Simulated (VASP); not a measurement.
## MnAs: structure and properties in VASP

Aim: relax MnAs with LDA + U, compute its properties on that cell and hold them against experiment. The steps: magnetic order: ferromagnetic, magnetic order: antiferromagnetic within the cell, magnetic order: antiferromagnetic, q = (0, 0, 1/2), magnetic order: antiferromagnetic, q = (1/2, 1/2, 1/2), magnetic order: antiferromagnetic, q = (1/2, 1/2, 0), the orders side by side, relaxing cell and atoms (LDA + U), second relaxation, density, ELF and potential (LDA + U), bands along the symmetry lines (LDA + U), total and projected DOS (LDA + U), vibrations at Γ (LDA + U), volume scan with LDA + U and fit for LDA + U. The start is a computed cell from the Materials Project.

Method: LDA, DFT+U (Mn d 5 eV), spin-polarised from a ferromagnetic start; plane waves and PAW (Mn_pv, As), in the first sound run; inputs show where later runs differ, in VASP 6.6.1.

The experiments to compare with:

For MnAs, hexagonal NiAs-type (alpha) (phase-pure powder from solid-state synthesis, 298 K), “Local Symmetry Deviation from the Average Structure of MnAs Revealed by Pair Distribution Function” (2024, pmc:11337163) gives, by synchrotron powder XRD, Rietveld: lattice constant a (a of hexagonal cell) 3.72132 ± 3e-05 Å [room-temperature average structure; PDF shows local orthorhombic distortion]; lattice constant c (c of hexagonal cell) 5.70548 ± 2e-05 Å [room-temperature average structure; PDF shows local orthorhombic distortion].

For MnAs, hexagonal NiAs-type (stoichiometric single crystal from earlier work, 0 K), “Tunable Second-Order Structural Transition in As-Deficient MnAs” (2024, arxiv:2408.07781) quotes earlier work: moment of Mn (saturation moment per Mn at 0 K, earlier single crystal) 3.4 ± 0.03 μB [literature value quoted from ref. [15]; 0 K value is necessarily extrapolated].

## Step 1: The structure

Symmetry: P6_3/mmc, No. 194, hexagonal system. Conventional cell: a = 3.747 Å, b = 3.747 Å, c = 5.716 Å, α = 90.00°, β = 90.00°, γ = 120.00°. Mn has 6 As at 2.59 Å and 2 Mn at 2.86 Å nearest. Nearest to As lie 6 Mn at 2.59 Å. Farther neighbours are not listed.

As a file:

```xyz
4
Lattice="3.7475 0.0000 0.0000 -1.8737 3.2454 0.0000 0.0000 0.0000 5.7162" Properties=species:S:1:pos:R:3 pbc="T T T"
Mn    0.0000    0.0000    0.0000
Mn    0.0000    0.0000    2.8581
As    1.8737    1.0818    4.2872
As    0.0000    2.1636    1.4291
```

## Step 2: Magnetic order: ferromagnetic

The properties of a magnet depend on its order, so a few collinear patterns are compared first on the cell as listed, beginning with all moments parallel. LDA, the lowest rung, knows the local density alone. A Hubbard U penalises fractional filling of the localised shell, which semilocal functionals favour.

INCAR

```
SYSTEM = MnAs
PREC = Accurate
ENCUT = 400
EDIFF = 1E-06
NELM = 100
ISMEAR = 0
SIGMA = 0.05
LREAL = .FALSE.
ALGO = Normal
GGA = CA
NBANDS = 31
ISPIN = 2
MAGMOM = 4 4 0 0
LDAU = .TRUE.
LDAUTYPE = 2
LDAUL = 2 -1
LDAUU = 5 0
LDAUJ = 0 0
LDAUPRINT = 1
LASPH = .TRUE.
LMAXMIX = 4
LORBIT = 11
LWAVE = .FALSE.
LCHARG = .FALSE.
KPAR = 8
ISIF = 2
```

POSCAR

```
MnAs
1.0
    3.7474839740      0.0000000000      0.0000000000
   -1.8737419870      3.2454163217      0.0000000000
    0.0000000000      0.0000000000      5.7162292751
Mn As
2 2
Direct
    0.0000000000      0.0000000000      0.0000000000
    0.0000000000      0.0000000000      0.5000000000
    0.6666666700      0.3333333300      0.7500000000
    0.3333333300      0.6666666700      0.2500000000
```

KPOINTS

```
Automatic mesh
0
Gamma
7 7 4
0 0 0
```

Potentials, in the order of the species: Mn_pv and As (LDA family, release 64).

Launch:

```sh
mpirun -np 8 vasp_std
```

Log:

```text
[banner, memory and clock lines left out]
running    8 mpi-ranks, on    1 nodes
 distrk:  each k-point on    1 cores,    8 groups
 distr:  one band on    1 cores,    1 groups

 POSCAR found type information on POSCAR MnAs
 POSCAR found :  2 types and       4 ions
|                                                                             |
|           W    W    AA    RRRRR   N    N  II  N    N   GGGG   !!!           |
|           W    W   A  A   R    R  NN   N  II  NN   N  G    G  !!!           |
|           W    W  A    A  R    R  N N  N  II  N N  N  G       !!!           |
|           W WW W  AAAAAA  RRRRR   N  N N  II  N  N N  G  GGG   !            |
|           WW  WW  A    A  R   R   N   NN  II  N   NN  G    G                |
|           W    W  A    A  R    R  N    N  II  N    N   GGGG   !!!           |
|                                                                             |
|     For optimal performance we recommend to set                             |
|       NCORE = 2 up to number-of-cores-per-socket                            |
|     NCORE specifies how many cores store one orbital (NPAR=cpu/NCORE).      |
|     This setting can greatly improve the performance of VASP for DFT.       |
|     The default, NCORE=1 might be grossly inefficient on modern             |
|     multi-core architectures or massively parallel machines. Do your        |
|     Unfortunately you need to use the default for GW and RPA                |
|     calculations (for HF NCORE is supported but not extensively tested      |
|     yet).                                                                   |
|                                                                             |

 LDA part: xc-table for (Slater(with rela. corr.)+CA(PZ))
 , standard interpolation
 POSCAR, INCAR and KPOINTS ok, starting setup
 FFT: planning ... GRIDC
 FFT: planning ... GRID_SOFT
 FFT: planning ... GRID
 WAVECAR not read
 entering main loop
       N       E                     dE             d eps       ncg     rms          rms(c)
DAV:   1     0.307422885840E+03    0.30742E+03   -0.17176E+04  3264   0.104E+03
DAV:   2    -0.789062384745E+01   -0.31531E+03   -0.30009E+03  3109   0.323E+02
DAV:   3    -0.247253657682E+02   -0.16835E+02   -0.16581E+02  3501   0.840E+01
DAV:   4    -0.249776843258E+02   -0.25232E+00   -0.25211E+00  3179   0.102E+01
DAV:   5    -0.249811331733E+02   -0.34488E-02   -0.34488E-02  3495   0.128E+00    0.155E+01
DAV:   6    -0.255138505237E+02   -0.53272E+00   -0.18114E+01  3235   0.472E+01    0.200E+01
DAV:   7    -0.253131951714E+02    0.20066E+00   -0.31008E+00  3186   0.187E+01    0.802E+00
DAV:   8    -0.253062257582E+02    0.69694E-02   -0.28781E-01  3519   0.510E+00    0.436E+00
DAV:   9    -0.252874826825E+02    0.18743E-01   -0.53293E-02  3425   0.198E+00    0.109E+00
DAV:  10    -0.252930870178E+02   -0.56043E-02   -0.16225E-02  3569   0.142E+00    0.322E-01
DAV:  11    -0.252936134847E+02   -0.52647E-03   -0.14650E-03  3172   0.296E-01    0.131E-01
DAV:  12    -0.252936454587E+02   -0.31974E-04   -0.10135E-04  3522   0.830E-02    0.556E-02
DAV:  13    -0.252936640190E+02   -0.18560E-04   -0.80113E-05  3440   0.407E-02    0.252E-02
DAV:  14    -0.252936659271E+02   -0.19081E-05   -0.38354E-06  3248   0.151E-02    0.112E-02
DAV:  15    -0.252936656336E+02    0.29355E-06   -0.17496E-06  2626   0.902E-03
   1 F= -.25293666E+02 E0= -.25292886E+02  d E =-.155932E-02  mag=     8.0297
```

Elapsed: 14 s, on 8 MPI ranks of Intel Xeon Platinum 8375C at 2.90GHz (Ice Lake), shared host; peak memory 1.5 GiB.

Lines that name or quote the potential files are left out of all logs, and their timing lines are given in words.

Parts of OUTCAR (step 2):

```text
ion  position               nearest neighbor table
   1  0.000  0.000  0.000-   3 2.59   4 2.59   4 2.59   3 2.59   3 2.59   4 2.59   2 2.86   2 2.86

  LATTYP: Found a hexagonal cell.
 ALAT       =     3.7474839740
 C/A-ratio  =     1.5253512263

 Subroutine GETGRP returns: Found 24 space group operations
 (whereof 12 operations were pure point group operations)

The static configuration has the point symmetry D_3d.
 The point group associated with its full space group is D_6h.

 Found     24 irreducible k-points:

   k-points           NKPTS =     24   k-points in BZ     NKDIM =     24   number of bands    NBANDS=     31

   dimension x,y,z NGX =    24 NGY =   24 NGZ =   40
   dimension x,y,z NGXF=    48 NGYF=   48 NGZF=   80

   ENCUT  =  400.0 eV  29.40 Ry    5.42 a.u.   6.11  6.11  9.32*2*pi/ulx,y,z

   NELECT =      36.0000    total number of electrons

 k-points in reciprocal lattice and weights: Automatic mesh
   0.00000000  0.00000000  0.00000000       0.005
   0.14285714 -0.00000000  0.00000000       0.031
   0.28571429 -0.00000000  0.00000000       0.031
   0.42857143 -0.00000000  0.00000000       0.031
   0.14285714  0.14285714  0.00000000       0.031
   0.28571429  0.14285714  0.00000000       0.061
   0.42857143  0.14285714  0.00000000       0.031
   0.28571429  0.28571429  0.00000000       0.031
   0.00000000  0.00000000  0.25000000       0.010
[...]
0.42857143  0.14285714  0.50000000       0.031
   0.28571429  0.28571429  0.50000000       0.031

atom =   1  type =  1  l = 2

 onsite density matrix

spin component  1

  0.9111 -0.0000  0.0000  0.0175 -0.0000
 -0.0000  0.9026 -0.0000 -0.0000  0.0175
  0.0000 -0.0000  0.9224  0.0000 -0.0000
  0.0175 -0.0000  0.0000  0.9026 -0.0000
 -0.0000  0.0175 -0.0000 -0.0000  0.9111

spin component  2

  0.0743  0.0000 -0.0000 -0.0598 -0.0000
  0.0000  0.1128  0.0000  0.0000 -0.0598
 -0.0000  0.0000  0.0561 -0.0000 -0.0000
 -0.0598  0.0000 -0.0000  0.1128 -0.0000
 -0.0000 -0.0598 -0.0000 -0.0000  0.0743

 occupancies and eigenvectors

  o =  0.0308  v =  0.0000  0.0000  0.0000  0.0000  0.0000 -0.0000  0.5889  0.0000 -0.0000  0.8082      0.0000  0.0000  0.0000  0.0000  0.0000  0.0000  0.0000  0.0000  0.0000  0.0000
  o =  0.0308  v =  0.0000  0.0000  0.0000  0.0000  0.0000  0.8082  0.0000  0.0000  0.5889  0.0000      0.0000  0.0000  0.0000  0.0000  0.0000  0.0000  0.0000  0.0000  0.0000  0.0000
  o =  0.0561  v =  0.0000  0.0000  0.0000  0.0000  0.0000  0.0000  0.0000 -1.0000  0.0000  0.0000      0.0000  0.0000  0.0000  0.0000  0.0000  0.0000  0.0000  0.0000  0.0000  0.0000
  o =  0.1564  v =  0.0000  0.0000  0.0000  0.0000  0.0000  0.0000 -0.8082 -0.0000 -0.0000  0.5889      0.0000  0.0000  0.0000  0.0000  0.0000  0.0000  0.0000  0.0000  0.0000  0.0000
  o =  0.1564  v =  0.0000  0.0000  0.0000  0.0000  0.0000 -0.5889 -0.0000 -0.0000  0.8082  0.0000      0.0000  0.0000  0.0000  0.0000  0.0000  0.0000  0.0000  0.0000  0.0000  0.0000
  o =  0.8888  v =  0.0000 -0.7862  0.0000 -0.0000  0.6180  0.0000  0.0000  0.0000  0.0000  0.0000      0.0000  0.0000  0.0000  0.0000  0.0000  0.0000  0.0000  0.0000  0.0000  0.0000
  o =  0.8888  v =  0.6180  0.0000 -0.0000 -0.7862  0.0000  0.0000  0.0000  0.0000  0.0000  0.0000      0.0000  0.0000  0.0000  0.0000  0.0000  0.0000  0.0000  0.0000  0.0000  0.0000
  o =  0.9224  v =  0.0000  0.0000  1.0000 -0.0000  0.0000  0.0000  0.0000  0.0000  0.0000  0.0000      0.0000  0.0000  0.0000  0.0000  0.0000  0.0000  0.0000  0.0000  0.0000  0.0000
  o =  0.9248  v =  0.0000  0.6180 -0.0000  0.0000  0.7862  0.0000  0.0000  0.0000  0.0000  0.0000      0.0000  0.0000  0.0000  0.0000  0.0000  0.0000  0.0000  0.0000  0.0000  0.0000
  o =  0.9248  v = -0.7862  0.0000 -0.0000 -0.6180  0.0000  0.0000  0.0000  0.0000  0.0000  0.0000      0.0000  0.0000  0.0000  0.0000  0.0000  0.0000  0.0000  0.0000  0.0000  0.0000

atom =   2  type =  1  l = 2

 onsite density matrix

spin component  1

  0.9111 -0.0000  0.0000 -0.0175  0.0000
 -0.0000  0.9026  0.0000 -0.0000 -0.0175
  0.0000  0.0000  0.9224  0.0000 -0.0000
 -0.0175 -0.0000  0.0000  0.9026  0.0000
  0.0000 -0.0175 -0.0000  0.0000  0.9111

spin component  2

  0.0743  0.0000 -0.0000  0.0598 -0.0000
  0.0000  0.1128 -0.0000  0.0000  0.0598
 -0.0000 -0.0000  0.0561 -0.0000 -0.0000
  0.0598  0.0000 -0.0000  0.1128 -0.0000
 -0.0000  0.0598 -0.0000 -0.0000  0.0743

 occupancies and eigenvectors

  o =  0.0308  v =  0.0000  0.0000  0.0000  0.0000  0.0000 -0.0000  0.5889 -0.0000  0.0000 -0.8082      0.0000  0.0000  0.0000  0.0000  0.0000  0.0000  0.0000  0.0000  0.0000  0.0000
  o =  0.0308  v =  0.0000  0.0000  0.0000  0.0000  0.0000 -0.8082 -0.0000  0.0000  0.5889  0.0000      0.0000  0.0000  0.0000  0.0000  0.0000  0.0000  0.0000  0.0000  0.0000  0.0000
  o =  0.0561  v =  0.0000  0.0000  0.0000  0.0000  0.0000  0.0000 -0.0000 -1.0000 -0.0000  0.0000      0.0000  0.0000  0.0000  0.0000  0.0000  0.0000  0.0000  0.0000  0.0000  0.0000
  o =  0.1564  v =  0.0000  0.0000  0.0000  0.0000  0.0000  0.0000 -0.8082  0.0000  0.0000 -0.5889      0.0000  0.0000  0.0000  0.0000  0.0000  0.0000  0.0000  0.0000  0.0000  0.0000
  o =  0.1564  v =  0.0000  0.0000  0.0000  0.0000  0.0000 -0.5889 -0.0000  0.0000 -0.8082 -0.0000      0.0000  0.0000  0.0000  0.0000  0.0000  0.0000  0.0000  0.0000  0.0000  0.0000
  o =  0.8888  v =  0.0000 -0.7862 -0.0000  0.0000 -0.6180  0.0000  0.0000  0.0000  0.0000  0.0000      0.0000  0.0000  0.0000  0.0000  0.0000  0.0000  0.0000  0.0000  0.0000  0.0000
  o =  0.8888  v =  0.6180  0.0000 -0.0000  0.7862 -0.0000  0.0000  0.0000  0.0000  0.0000  0.0000      0.0000  0.0000  0.0000  0.0000  0.0000  0.0000  0.0000  0.0000  0.0000  0.0000
  o =  0.9224  v =  0.0000  0.0000 -1.0000 -0.0000 -0.0000  0.0000  0.0000  0.0000  0.0000  0.0000      0.0000  0.0000  0.0000  0.0000  0.0000  0.0000  0.0000  0.0000  0.0000  0.0000
  o =  0.9248  v =  0.0000 -0.6180 -0.0000  0.0000  0.7862  0.0000  0.0000  0.0000  0.0000  0.0000      0.0000  0.0000  0.0000  0.0000  0.0000  0.0000  0.0000  0.0000  0.0000  0.0000
  o =  0.9248  v = -0.7862  0.0000 -0.0000  0.6180 -0.0000  0.0000  0.0000  0.0000  0.0000  0.0000      0.0000  0.0000  0.0000  0.0000  0.0000  0.0000  0.0000  0.0000  0.0000  0.0000

 average (electrostatic) potential at core
       1 -69.1178       2 -69.1178       3 -51.0561       4 -51.0561

 E-fermi :   6.6739

 spin component 1
 k-point     1 :       0.0000    0.0000    0.0000
  band No.  band energies     occupation
    ...
     15       1.6054      1.00000
     16       1.6054      1.00000
     17       2.2008      1.00000
     18       2.2008      1.00000
     19       3.6910      1.00000
     20       7.1094      0.00000
     21       7.1094      0.00000
     22       8.1518      0.00000
     23       8.5609      0.00000
     24       8.5609      0.00000
    ...

 k-point     2 :       0.1429   -0.0000    0.0000
  band No.  band energies     occupation
    ...
     17       2.1455      1.00000
     18       2.1955      1.00000
     19       3.6717      1.00000
     20       5.4898      1.00000
     21       6.4755      1.00000
     22       7.2988      0.00000
     23       8.2326      0.00000
     24       8.7156      0.00000
     25      11.3003      0.00000
     26      12.3938      0.00000
    ...

 k-point     3 :       0.2857   -0.0000    0.0000
  band No.  band energies     occupation
    ...
     18       2.1832      1.00000
     19       3.5621      1.00000
     20       3.6057      1.00000
     21       5.4046      1.00000
     22       5.6253      1.00000
     23       7.8416      0.00000
     24       8.8477      0.00000
     25      10.9630      0.00000
     26      12.0407      0.00000
     27      12.1256      0.00000
    ...

 k-point     4 :       0.4286   -0.0000    0.0000
  band No.  band energies     occupation
    ...
     18       2.1743      1.00000
     19       2.7361      1.00000
     20       3.4195      1.00000
     21       4.2815      1.00000
     22       4.6279      1.00000
     23       6.7393      0.03216
     24       8.8981      0.00000
     25      10.6705      0.00000
     26      11.1653      0.00000
     27      11.9249      0.00000
    ...

 k-point     5 :       0.1429    0.1429    0.0000
  band No.  band energies     occupation
    ...
     17       2.0807      1.00000
     18       2.1820      1.00000
     19       3.6499      1.00000
     20       4.1294      1.00000
     21       4.8864      1.00000
     22       7.4586      0.00000
     23       7.5254      0.00000
     24       8.1000      0.00000
     25      11.9911      0.00000
     26      12.5910      0.00000
    ...

 k-point     6 :       0.2857    0.1429    0.0000
  band No.  band energies     occupation
    ...
     18       2.1856      1.00000
     19       2.8719      1.00000
     20       3.6952      1.00000
     21       3.7913      1.00000
     22       5.8394      1.00000
     23       7.1916      0.00000
     24       7.4782      0.00000
     25      10.5199      0.00000
     26      11.9940      0.00000
     27      13.0703      0.00000
    ...

  Total        1.0008850      1.0008850      1.8306341      0.0000000      0.0000000      0.0000000
  in kB       23.0661404     23.0661404     42.1883260      0.0000000      0.0000000      0.0000000
  external PRESSURE =      29.4402022 kB  Pullay stress =       0.0000000 kB

  energy-cutoff  :      400.00
  volume of cell :       69.52
      direct lattice vectors                 reciprocal lattice vectors
     3.747483974  0.000000000  0.000000000     0.266845704  0.154063439  0.000000000
    -1.873741987  3.245416322  0.000000000     0.000000000  0.308126878  0.000000000
     0.000000000  0.000000000  5.716229275     0.000000000  0.000000000  0.174940499

 POSITION                                       TOTAL-FORCE (eV/Angst)
 -----------------------------------------------------------------------------------
      0.00000      0.00000      0.00000        -0.000000      0.000000     -0.000000
      0.00000      0.00000      2.85811        -0.000000      0.000000     -0.000000
      1.87374      1.08181      4.28717         0.000000     -0.000000      0.000000
     -0.00000      2.16361      1.42906         0.000000      0.000000      0.000000
 -----------------------------------------------------------------------------------
    total drift:                                0.000000     -0.000000      0.000000

  FREE ENERGIE OF THE ION-ELECTRON SYSTEM (eV)
  ---------------------------------------------------
  free  energy   TOTEN  =       -25.2936656336 eV

  energy  without entropy=      -25.2921063158  energy(sigma->0) =      -25.29288597

 total charge
# of ion       s       p       d       tot
------------------------------------------
    1        0.298   6.263   4.958  11.519
    2        0.298   6.263   4.958  11.519
    3        1.248   1.567   0.035   2.850
    4        1.248   1.567   0.035   2.850
--------------------------------------------------
tot          3.092  15.659   9.987  28.738

 magnetization (x)
# of ion       s       p       d       tot
------------------------------------------
    1        0.036   0.026   4.110   4.172
    2        0.036   0.026   4.110   4.172
    3        0.017  -0.228   0.009  -0.202
    4        0.017  -0.228   0.009  -0.202
--------------------------------------------------
tot          0.106  -0.404   8.240   7.941

[... 6 further parts left out ...]
```

The k-mesh is coarse for a metal. A U on the itinerant d states of such a compound is hard to justify; it moves the bands at the Fermi level and favours large moments. At this level the cell is under a pressure of 2.9 GPa, so at these settings it is away from equilibrium.

This step gave:

```
SCF cycles                                        : 15
electrons                                         : 36
bands                                             : 31
irreducible k-points                              : 24
symmetry operations                               : 24
free energy (TOTEN)                               : -25.29 eV
energy at zero smearing                           : -25.29 eV
Fermi energy                                      : 6.674 eV
pressure                                          : 2.944 GPa
moment of the cell, from the last line of the log : 8.030 μB
metallic                                          : yes
```

Spin moment in the PAW sphere by atom:

```csv
atom,spin moment in the PAW sphere (μB)
Mn1,4.17
Mn2,4.17
As3,-0.20
As4,-0.20
```

The run ends ferromagnetic with a largest moment of 4.17 μB, and the mesh shows no gap.

[end of part 1 of 13]

[Lines on the potential files, build, host, timing and source positions are cut from VASP's logs without a mark.]

[Logs are printed without paths, hosts, clocks, repeated set-up lines and the standing remarks that a program may print on its own settings, such as how far it seeks lower states.]

[Hosts, paths, dates, database ids (printed as entryN), source tags and the programs' standing remarks are cut or masked in the printed files.]

[A measured line is paired with the nearest computed mode of its activity, which favours agreement.]

[In band tables of VASP the shares of atoms and orbitals are scaled to a sum of 1 inside the atoms' spheres.]
